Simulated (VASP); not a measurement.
# LiZn (P1) in VASP: notebook

Runs on LiZn. Level: PBEsol+D3(BJ). Tasks: single point.

Everything below comes from runs of VASP 6.6.1. Logs are shortened: lines on timing, memory, paths and dates and some standing lists are left out, and cuts for length are marked.

**1. The cell of the first run**

The typed cell holds 8 atoms: a = 7.969 Å, b = 3.984 Å, c = 3.984 Å, α = 60.00°, β = 60.00°, γ = 60.00°.

**2. Single point, PBEsol+D3(BJ)**

File INCAR:

```
SYSTEM = LiZn
  PREC = Accurate
  ENCUT = 650
  EDIFF = 1E-6
  ISMEAR = 1
  SIGMA = 0.1
  LREAL = .FALSE.
  LASPH = .TRUE.
  NELM = 120
  ALGO = Normal
  ISIF = 2
  LWAVE = .FALSE.
  LCHARG = .TRUE.
  GGA = PS
  IVDW = 12
  LELF = .TRUE.
  LVHAR = .TRUE.
  NBANDS = 40
  GGA_COMPAT = .FALSE.
```

File KPOINTS:

```
regular mesh
0
G
  2 2 2
  0 0 0
```

File POSCAR:

```
LiZn
1.0
    0.0000000000      5.6348680000      5.6348680000
    2.8174340000      0.0000000000      2.8174340000
    2.8174340000      2.8174340000      0.0000000000
Li Zn
4 4
Direct
   -0.0027459383     -0.0091157415     -0.0019432576
    0.1334921244      0.2329749339      0.2511599207
    0.5121808532      0.0072798511     -0.0105679494
    0.6173219142      0.2618863476      0.2604162156
    0.2490563222      0.4982123805      0.5026650136
    0.3783931585      0.7460112642      0.7469369291
    0.7503783585      0.4996589095      0.5046329391
    0.8796176769      0.7434149300      0.7525328011
```

Potentials or basis: VASP PAW PBE potentials, release 64 (Li_sv, Zn).

Started as:

```
$ cat potpaw_PBE.64/Li_sv/POTCAR potpaw_PBE.64/Zn/POTCAR > POTCAR
$ mpirun -np 1 vasp_std > vasp.out
```

OUTCAR:

```text
SYSTEM = LiZn
   PREC = Accurate
   ENCUT = 650
   EDIFF = 1E-6
   ISMEAR = 1
   LREAL = .FALSE.
   LASPH = .TRUE.
   NELM = 120
   ISIF = 2
   GGA = PS
   IVDW = 12
 IVDW          = 12

 ion  position               nearest neighbor table
   1  0.997  0.991  0.998-   8 2.37   2 2.43   8 2.45   8 2.46   2 2.47   4 2.47   6 2.48   2 2.50
                             7 2.78   7 2.78   5 2.78
   2  0.133  0.233  0.251-   5 2.39   1 2.43   5 2.43   5 2.44   3 2.47   1 2.47   7 2.49   1 2.50
                             6 2.78   6 2.79   8 2.81   6 2.83
   3  0.512  0.007  0.989-   4 2.37   8 2.39   4 2.40   6 2.40   4 2.43   2 2.47   6 2.47   6 2.51
                             7 2.73   7 2.80   7 2.80
   4  0.617  0.262  0.260-   3 2.37   5 2.40   3 2.40   3 2.43   7 2.43   7 2.46   1 2.47   7 2.48
                             6 2.73   6 2.79   6 2.80
   5  0.249  0.498  0.503-   2 2.39   4 2.40   8 2.40   2 2.43   2 2.44   6 2.44   6 2.45   6 2.46
                             1 2.78
   6  0.378  0.746  0.747-   3 2.40   7 2.42   5 2.44   5 2.45   5 2.46   3 2.47   1 2.48   3 2.51
                             4 2.73   2 2.78   2 2.79   4 2.79   4 2.80   2 2.83
   7  0.750  0.500  0.505-   6 2.42   4 2.43   8 2.44   8 2.45   4 2.46   8 2.46   4 2.48   2 2.49
                             3 2.73   1 2.78   1 2.78   3 2.80   3 2.80
   8  0.880  0.743  0.753-   1 2.37   3 2.39   5 2.40   7 2.44   7 2.45   1 2.45   1 2.46   7 2.46
                             2 2.81

  LATTYP: Found a trigonal (rhomboedric) cell.
 ALAT       =     6.9012756840
 COS(alpha) =     0.8333333333

  Lattice vectors:

 A1 = (   2.8174340000,  -2.8174340000,  -5.6348680000)
 A2 = (   5.6348680000,  -2.8174340000,  -2.8174340000)
 A3 = (   2.8174340000,  -5.6348680000,  -2.8174340000)

Analysis of symmetry for initial positions (statically):
=====================================================================
 Subroutine PRICEL returns:
 Original cell was already a primitive cell.

 Routine SETGRP: Setting up the symmetry group for a
 trigonal (rhombohedral) supercell.

 Subroutine GETGRP returns: Found  1 space group operations
 (whereof  1 operations were pure point group operations)
 out of a pool of 12 trial point group operations.

The static configuration has the point symmetry C_1 .

Analysis of symmetry for dynamics (positions and initial velocities):
=====================================================================
 Subroutine PRICEL returns:
 Original cell was already a primitive cell.

 Routine SETGRP: Setting up the symmetry group for a
 trigonal (rhombohedral) supercell.

 Subroutine GETGRP returns: Found  1 space group operations
 (whereof  1 operations were pure point group operations)
 out of a pool of 12 trial point group operations.

The dynamic configuration has the point symmetry C_1 .

 Subroutine INISYM returns: Found  1 space group operations
 (whereof  1 operations are pure point group operations),
 and found     1 'primitive' translations

----------------------------------------------------------------------------------------

                                     Primitive cell

  volume of cell :      89.4584

  direct lattice vectors                    reciprocal lattice vectors
     0.000000000  5.634868000  5.634868000    -0.088733223  0.088733223  0.088733223
     2.817434000  0.000000000  2.817434000     0.177466446 -0.177466446  0.177466446
     2.817434000  2.817434000  0.000000000     0.177466446  0.177466446 -0.177466446

  length of vectors
     7.968906748  3.984453374  3.984453374     0.153690451  0.307380902  0.307380902

  position of ions in fractional coordinates (direct lattice)
     0.997254062  0.990884259  0.998056742
     0.133492124  0.232974934  0.251159921
     0.512180853  0.007279851  0.989432051
     0.617321914  0.261886348  0.260416216
     0.249056322  0.498212381  0.502665014
     0.378393159  0.746011264  0.746936929
     0.750378359  0.499658909  0.504632939
     0.879617677  0.743414930  0.752532801

  ion indices of the primitive-cell ions
   primitive index   ion index
                 1           1
                 2           2
                 3           3
                 4           4
                 5           5
                 6           6
                 7           7
                 8           8

----------------------------------------------------------------------------------------

 KPOINTS: regular mesh

Automatic generation of k-mesh.
 Grid dimensions read from file:
 generate k-points for:    2    2    2

 Generating k-lattice:

  Cartesian coordinates                     Fractional coordinates (reciprocal lattice)
    -0.044366612  0.044366612  0.044366612     0.500000000  0.000000000  0.000000000
     0.088733223 -0.088733223  0.088733223     0.000000000  0.500000000  0.000000000
     0.088733223  0.088733223 -0.088733223     0.000000000  0.000000000  0.500000000

  Length of vectors
     0.076845225  0.153690451  0.153690451

  Shift w.r.t. Gamma in fractional coordinates (k-lattice)
     0.000000000  0.000000000  0.000000000

 Subroutine IBZKPT returns following result:
 ===========================================

 Found      8 irreducible k-points:

 Following reciprocal coordinates:
            Coordinates               Weight
  0.000000  0.000000  0.000000      1.000000
  0.500000  0.000000  0.000000      1.000000
  0.000000  0.500000  0.000000      1.000000
  0.000000  0.000000  0.500000      1.000000
  0.000000  0.500000  0.500000      1.000000
  0.500000  0.500000  0.000000      1.000000
  0.500000  0.000000  0.500000      1.000000
  0.500000  0.500000  0.500000      1.000000
   k-points           NKPTS =      8   k-points in BZ     NKDIM =      8   number of bands    NBANDS=     40
   number of dos      NEDOS =    301   number of ions     NIONS =      8
   total plane-waves  NPLWV =  90720
   dimension x,y,z NGX =    70 NGY =   36 NGZ =   36
   dimension x,y,z NGXF=   140 NGYF=   72 NGZF=   72
   ions per type =               4   4
   NGX,Y,Z   is equivalent  to a cutoff of  14.60, 15.02, 15.02 a.u.
   NGXF,Y,Z  is equivalent  to a cutoff of  29.21, 30.04, 30.04 a.u.
 SYSTEM =  LiZn
   PREC   = accura    normal or accurate (medium, high low for compatibility)
   ISTART =      0    job   : 0-new  1-cont  2-samecut
   ICHARG =      2    charge: 1-file 2-atom 10-const
   ISPIN  =      1    spin polarized calculation?
   LNONCOLLINEAR =      F non collinear calculations
   LSORBIT =      F    spin-orbit coupling
   LASPH  =      T    aspherical Exc in radial PAW
   ENCUT  =  650.0 eV  47.77 Ry    6.91 a.u.  16.57  8.28  8.28*2*pi/ulx,y,z
   NELM   =    120;   NELMIN=  2; NELMDL= -5     # of ELM steps
   EDIFF  = 0.1E-05   stopping-criterion for ELM
   LREAL  =      F    real-space projection
   EDIFFG = 0.1E-04   stopping-criterion for IOM
   NSW    =      0    number of steps for IOM
   IBRION =     -1    ionic relax: 0-MD 1-quasi-New 2-CG
   NFREE  =      0    steps in history (QN), initial steepest desc. (CG)
   ISIF   =      2    stress and relaxation
   ISYM   =      2    0-nonsym 1-usesym 2-fastsym
   POTIM  = 0.5000    time-step for ionic-motion
   TEBEG  =    0.0;   TEEND  =   0.0 temperature during run
   PSTRESS=    0.0 pullay stress
   NELECT =      60.0000    total number of electrons
   NUPDOWN=      -1.0000    fix difference up-down
   EMIN   =  10.00;   EMAX   =-10.00  energy-range for DOS
   EFERMI =   0.00;   METHOD = LEGACY
   ISMEAR =     1;   SIGMA  =   0.10  broadening in eV -4-tet -1-fermi 0-gaus
   EFERMI_NEDOS =   21; number of points for ismear=-14 and -15
   IALGO  =     38    algorithm
   IMIX   =      4    mixing-type and parameters
     AMIX     =   0.40;   BMIX     =  1.00
     AMIX_MAG =   1.60;   BMIX_MAG =  1.00
  volume/ion in A,a.u.               =      11.18        75.46
  Fermi-wavevector in a.u.,A,eV,Ry     =   1.433018  2.708010 27.940097  2.053539
  Thomas-Fermi vector in A             =   2.552582
   LORBIT       =      0    0 simple, 1 ext, 2 COOP (PROOUT), +10 PAW based schemes
   GGA     = PS    functional components
   LHFCALC =     F    Hartree Fock is set to
   AEXX    =    0.0000 exact exchange contribution
   IVDW    =    12    specifies the selected vdW correction
   LEPSILON=     F    determine dielectric tensor
   LRPA    =     F    only Hartree local field effects (RPA)
 non-spin polarized calculation
 Methfessel and Paxton  Order N= 1 SIGMA  =   0.10
  energy-cutoff  :      650.00
  volume of cell :       89.46
 maximum number of plane-waves:      3386
 NGX is ok and might be reduce to    70
   NGX = 33   NGY = 17   NGZ = 17

 number of electron      60.0000000 magnetization

 Free energy of the ion-electron system (eV)
  ---------------------------------------------------
  ext. energy  EPLUGINS =         0.00000000
  ---------------------------------------------------
  free energy    TOTEN  =       -15.64199940 eV

  energy without entropy =      -15.63169386  energy(sigma->0) =      -15.63856422

 E-fermi :   3.2018     XC(G=0): -11.1442

 val. band max:        3.1695574480   @ k =   0.5000   0.5000   0.5000
 cond. band min:       5.4465863303   @ k =   0.0000   0.0000   0.0000
 fundamental gap:      2.2770288823
 Fermi energy:         3.2017546918

 k-point     1 :       0.0000    0.0000    0.0000
  band No.  band energies     occupation
      1     -41.5052      2.00000
      2     -41.4535      2.00000
      3     -41.4053      2.00000
      4     -41.3327      2.00000
      5      -5.4102      2.00000
      6      -4.4956      2.00000
[... 32 lines left out ...]
     39      10.6266      0.00000
     40      10.6450      0.00000

 k-point     2 :       0.5000    0.0000    0.0000
  band No.  band energies     occupation
      1     -41.5005      2.00000
      2     -41.4637      2.00000
      3     -41.3976      2.00000
      4     -41.3347      2.00000
      5      -4.8988      2.00000
      6      -4.8682      2.00000
[... 32 lines left out ...]
     39      10.8799      0.00000
     40      10.9300      0.00000

 k-point     3 :       0.0000    0.5000    0.0000
  band No.  band energies     occupation
      1     -41.4716      2.00000
      2     -41.4371      2.00000
      3     -41.4168      2.00000
      4     -41.3688      2.00000
      5      -4.5275      2.00000
      6      -4.5205      2.00000
[... 32 lines left out ...]
     39      15.6182      0.00000
     40      15.6506      0.00000

 k-point     4 :       0.0000    0.0000    0.5000
  band No.  band energies     occupation
      1     -41.4668      2.00000
      2     -41.4418      2.00000
      3     -41.4090      2.00000
      4     -41.3767      2.00000
      5      -4.5304      2.00000
      6      -4.5180      2.00000
[... 32 lines left out ...]
     39      15.6611      0.00000
     40      15.6781      0.00000

 k-point     5 :       0.0000    0.5000    0.5000
  band No.  band energies     occupation
      1     -41.4743      2.00000
      2     -41.4341      2.00000
      3     -41.4130      2.00000
      4     -41.3728      2.00000
      5      -4.5267      2.00000
      6      -4.5080      2.00000
[... 32 lines left out ...]
     39      15.6142      0.00000
     40      15.6353      0.00000

 k-point     6 :       0.5000    0.5000    0.0000
  band No.  band energies     occupation
      1     -41.4690      2.00000
      2     -41.4445      2.00000
      3     -41.4107      2.00000
      4     -41.3700      2.00000
      5      -4.6083      2.00000
      6      -4.5961      2.00000
[... 32 lines left out ...]
     39      12.6080      0.00000
     40      12.7970      0.00000

 k-point     7 :       0.5000    0.0000    0.5000
  band No.  band energies     occupation
      1     -41.4649      2.00000
      2     -41.4457      2.00000
      3     -41.4059      2.00000
      4     -41.3777      2.00000
      5      -4.6090      2.00000
      6      -4.5953      2.00000
[... 32 lines left out ...]
     39      12.5884      0.00000
     40      12.8045      0.00000

 k-point     8 :       0.5000    0.5000    0.5000
  band No.  band energies     occupation
      1     -41.4725      2.00000
      2     -41.4407      2.00000
      3     -41.4066      2.00000
      4     -41.3745      2.00000
      5      -4.6071      2.00000
      6      -4.6001      2.00000
[... 32 lines left out ...]
     39      12.6155      0.00000
     40      12.7934      0.00000

------------------------ aborting loop because EDIFF is reached ----------------------------------------

 Edisp (eV)   -2.92581

 E8    (eV) :    -1.8839

  FORCE on cell =-STRESS in cart. coord.  units (eV):
  Direction    XX          YY          ZZ          XY          YZ          ZX
  --------------------------------------------------------------------------------------
  -------------------------------------------------------------------------------------
  Total       5.26123     5.21569     5.26792    -2.29784     2.36222    -2.11559
  in kB      94.22723    93.41171    94.34717   -41.15378    42.30672   -37.88972
  external pressure =       94.00 kB  Pullay stress =        0.00 kB

 VOLUME and BASIS-vectors are now :
 -----------------------------------------------------------------------------
  energy-cutoff  :      650.00
  volume of cell :       89.46
      direct lattice vectors                 reciprocal lattice vectors
     0.000000000  5.634868000  5.634868000    -0.088733223  0.088733223  0.088733223
     2.817434000  0.000000000  2.817434000     0.177466446 -0.177466446  0.177466446
     2.817434000  2.817434000  0.000000000     0.177466446  0.177466446 -0.177466446

 POSITION                                       TOTAL-FORCE (eV/Angst)
 -----------------------------------------------------------------------------------
      5.60371      8.43135      8.41115         0.191030      0.212346      0.146373
      1.36402      1.45984      1.40860         0.076310     -0.182188      0.033204
      2.80817      5.67373      2.90658         0.014675     -0.072819     -0.385083
      1.47155      4.21223      4.21637        -0.238838      0.088545      0.119113
      2.81991      2.81963      2.80708        -0.025369     -0.059754     -0.113606
      4.20628      4.23664      4.23403         0.075473      0.142016      0.224692
      2.82953      5.65005      5.63604         0.092540     -0.101481     -0.068053
      4.21473      7.07674      7.05105        -0.185822     -0.026665      0.043360
 -----------------------------------------------------------------------------------
    total drift:                               -0.000385     -0.000130      0.000278

  FREE ENERGIE OF THE ION-ELECTRON SYSTEM (eV)
  ---------------------------------------------------
  free  energy   TOTEN  =       -18.5678085541 eV

  energy  without entropy=      -18.5575030066  energy(sigma->0) =      -18.56437337
```

Wall time 72 s (1 thread of Intel Xeon 6975P-C (Granite Rapids), shared host); peak memory 0.28 GiB.

What came out:

```
Free energy                : -18.5678 eV
Pressure                   : 9.4 GPa
Largest force              : 0.392 eV/Å
Band gap on the k mesh     : zero (bands 30 and 31 overlap by 3.87 eV)
Dispersion energy per atom : -0.366 eV
```

Forces in eV/Å, atoms in the order of the input:
```
Li   0.191  0.212  0.146
Li   0.076 -0.182  0.033
Li   0.015 -0.073 -0.385
Li  -0.239  0.089  0.119
Zn  -0.025 -0.060 -0.114
Zn   0.075  0.142  0.225
Zn   0.093 -0.101 -0.068
Zn  -0.186 -0.027  0.043
```

Levels at points of the mesh, in eV from the Fermi level:
| k point | band 26 | band 27 | band 28 | band 29 | band 30 | band 31 | band 32 | band 33 | band 34 | band 35 |
| --- | --- | --- | --- | --- | --- | --- | --- | --- | --- | --- |
| (0.00, 0.00, 0.00) | -5.61 | -4.03 | 2.24 | 2.32 | 3.81 | 3.87 | 4.36 | 4.38 | 4.41 | 4.43 |
| (0.50, 0.00, 0.00) | -6.66 | -0.85 | -0.63 | 2.59 | 2.65 | 2.71 | 2.72 | 5.12 | 5.17 | 5.24 |
| (0.00, 0.50, 0.00) | -4.25 | -4.24 | -4.07 | -1.17 | -1.16 | 2.26 | 2.35 | 3.76 | 3.81 | 4.12 |
| (0.00, 0.00, 0.50) | -4.27 | -4.23 | -4.08 | -1.17 | -1.16 | 2.30 | 2.33 | 3.70 | 3.78 | 4.21 |
| (0.00, 0.50, 0.50) | -4.26 | -4.24 | -4.09 | -1.17 | -1.16 | 2.26 | 2.34 | 3.76 | 3.79 | 4.13 |
| (0.50, 0.50, 0.00) | -5.57 | -3.22 | -3.15 | -0.81 | -0.68 | -0.06 | -0.03 | 4.18 | 4.19 | 6.73 |
| (0.50, 0.00, 0.50) | -5.56 | -3.20 | -3.16 | -0.81 | -0.70 | -0.05 | -0.04 | 4.17 | 4.19 | 6.77 |
| (0.50, 0.50, 0.50) | -5.56 | -3.23 | -3.17 | -0.79 | -0.70 | -0.06 | -0.03 | 4.17 | 4.20 | 6.74 |

Caveat: the k points lie up to 0.92 Å⁻¹ apart, too coarse for converged energies and pressures of a metal; the PAW data sets were made with another functional, which shifts forces and pressure a little.

**3. Single point, PBEsol+D3(BJ)**

This run uses another cell than the first one, of 12.49 Å³/atom.

File INCAR:

```
PREC     = Accurate       # precision mode
ENCUT    = 650            # plane-wave cutoff, eV
EDIFF    = 1E-6           # SCF threshold, eV
ISMEAR   = 1              # smearing method
SIGMA    = 0.1            # smearing width, eV
LREAL    = False          # projectors in reciprocal space
LASPH    = True           # aspherical terms in the spheres
NELM     = 120            # most SCF steps
ALGO     = Normal         # electronic algorithm
ISIF     = 2              # what is computed and relaxed
LWAVE    = False          # write WAVECAR
LCHARG   = False          # write CHGCAR
GGA      = PS             # functional
IVDW     = 12             # dispersion correction
NBANDS   = 40             # bands
GGA_COMPAT= False
```

File KPOINTS:

```
Automatic mesh
0
Gamma
  2 2 2
```

File POSCAR:

```
LiZn
1.0
    0.0000000000      5.8468280000      5.8468280000
    2.9234140000      0.0000000000      2.9234140000
    2.9234140000      2.9234140000      0.0000000000
Li Zn
4 4
Direct
   -0.0054639028     -0.0023563204     -0.0078112440
    0.1313641345      0.2273805557      0.2600622081
    0.5100705032      0.0063071806     -0.0118524095
    0.6199054427      0.2519767984      0.2609878382
    0.2505855312      0.4971151879      0.5018958998
    0.3769591820      0.7486060818      0.7495228182
    0.7503306921      0.4988788793      0.5012586312
    0.8785225938      0.7465338471      0.7500359169
```

Potentials or basis: VASP PAW PBE potentials, release 64 (Li_sv, Zn).

Started as:

```
$ cat potpaw_PBE.64/Li_sv/POTCAR potpaw_PBE.64/Zn/POTCAR > POTCAR
$ mpirun -np 1 vasp_std > vasp.out
```

Wall time 91 s (1 thread of Intel Xeon 6975P-C (Granite Rapids), shared host); peak memory 0.28 GiB.

Results (log left out):

| Quantity | Value |
| --- | --- |
| Free energy | -18.8649 eV |
| Pressure | 0.2 GPa |
| Largest force | 0.353 eV/Å |
| Band gap on the k mesh | zero (bands 30 and 31 overlap by 3.55 eV) |
| Dispersion energy per atom | -0.327 eV |

Forces in eV/Å, atoms in the order of the input:
```
Li   0.156  0.308  0.071
Li   0.039 -0.269  0.153
Li   0.033  0.022 -0.274
Li  -0.116 -0.036  0.151
Zn   0.109 -0.100 -0.225
Zn  -0.135  0.177  0.210
Zn   0.188 -0.136 -0.145
Zn  -0.273  0.034  0.060
```

Stress tensor (GPa, compression positive):
```
 0.28 -3.36 -2.81
-3.36  0.02  3.29
-2.81  3.29  0.30
```

Levels at points of the mesh, in eV from the Fermi level:
```tsv
k point	band 27	band 28	band 29	band 30	band 31	band 32	band 33	band 34
(0.00, 0.00, 0.00)	-3.85	2.02	2.15	3.49	3.60	3.94	4.02	4.02
(0.50, 0.00, 0.00)	-0.90	-0.73	2.35	2.41	2.47	2.48	4.75	4.76
(0.00, 0.50, 0.00)	-4.16	-3.93	-1.05	-1.04	2.04	2.12	3.41	3.44
(0.00, 0.00, 0.50)	-4.13	-3.93	-1.06	-1.04	2.06	2.15	3.36	3.40
(0.00, 0.50, 0.50)	-4.16	-3.92	-1.05	-1.04	2.03	2.15	3.38	3.43
(0.50, 0.50, 0.00)	-3.15	-3.11	-0.82	-0.74	-0.05	-0.03	3.63	3.66
(0.50, 0.00, 0.50)	-3.13	-3.09	-0.86	-0.76	-0.06	-0.04	3.62	3.66
(0.50, 0.50, 0.50)	-3.15	-3.08	-0.81	-0.77	-0.06	-0.03	3.63	3.65
```

Caveat: the k points lie up to 0.89 Å⁻¹ apart, too coarse for converged energies and pressures of a metal; the PAW data sets were made with another functional, which shifts forces and pressure a little.
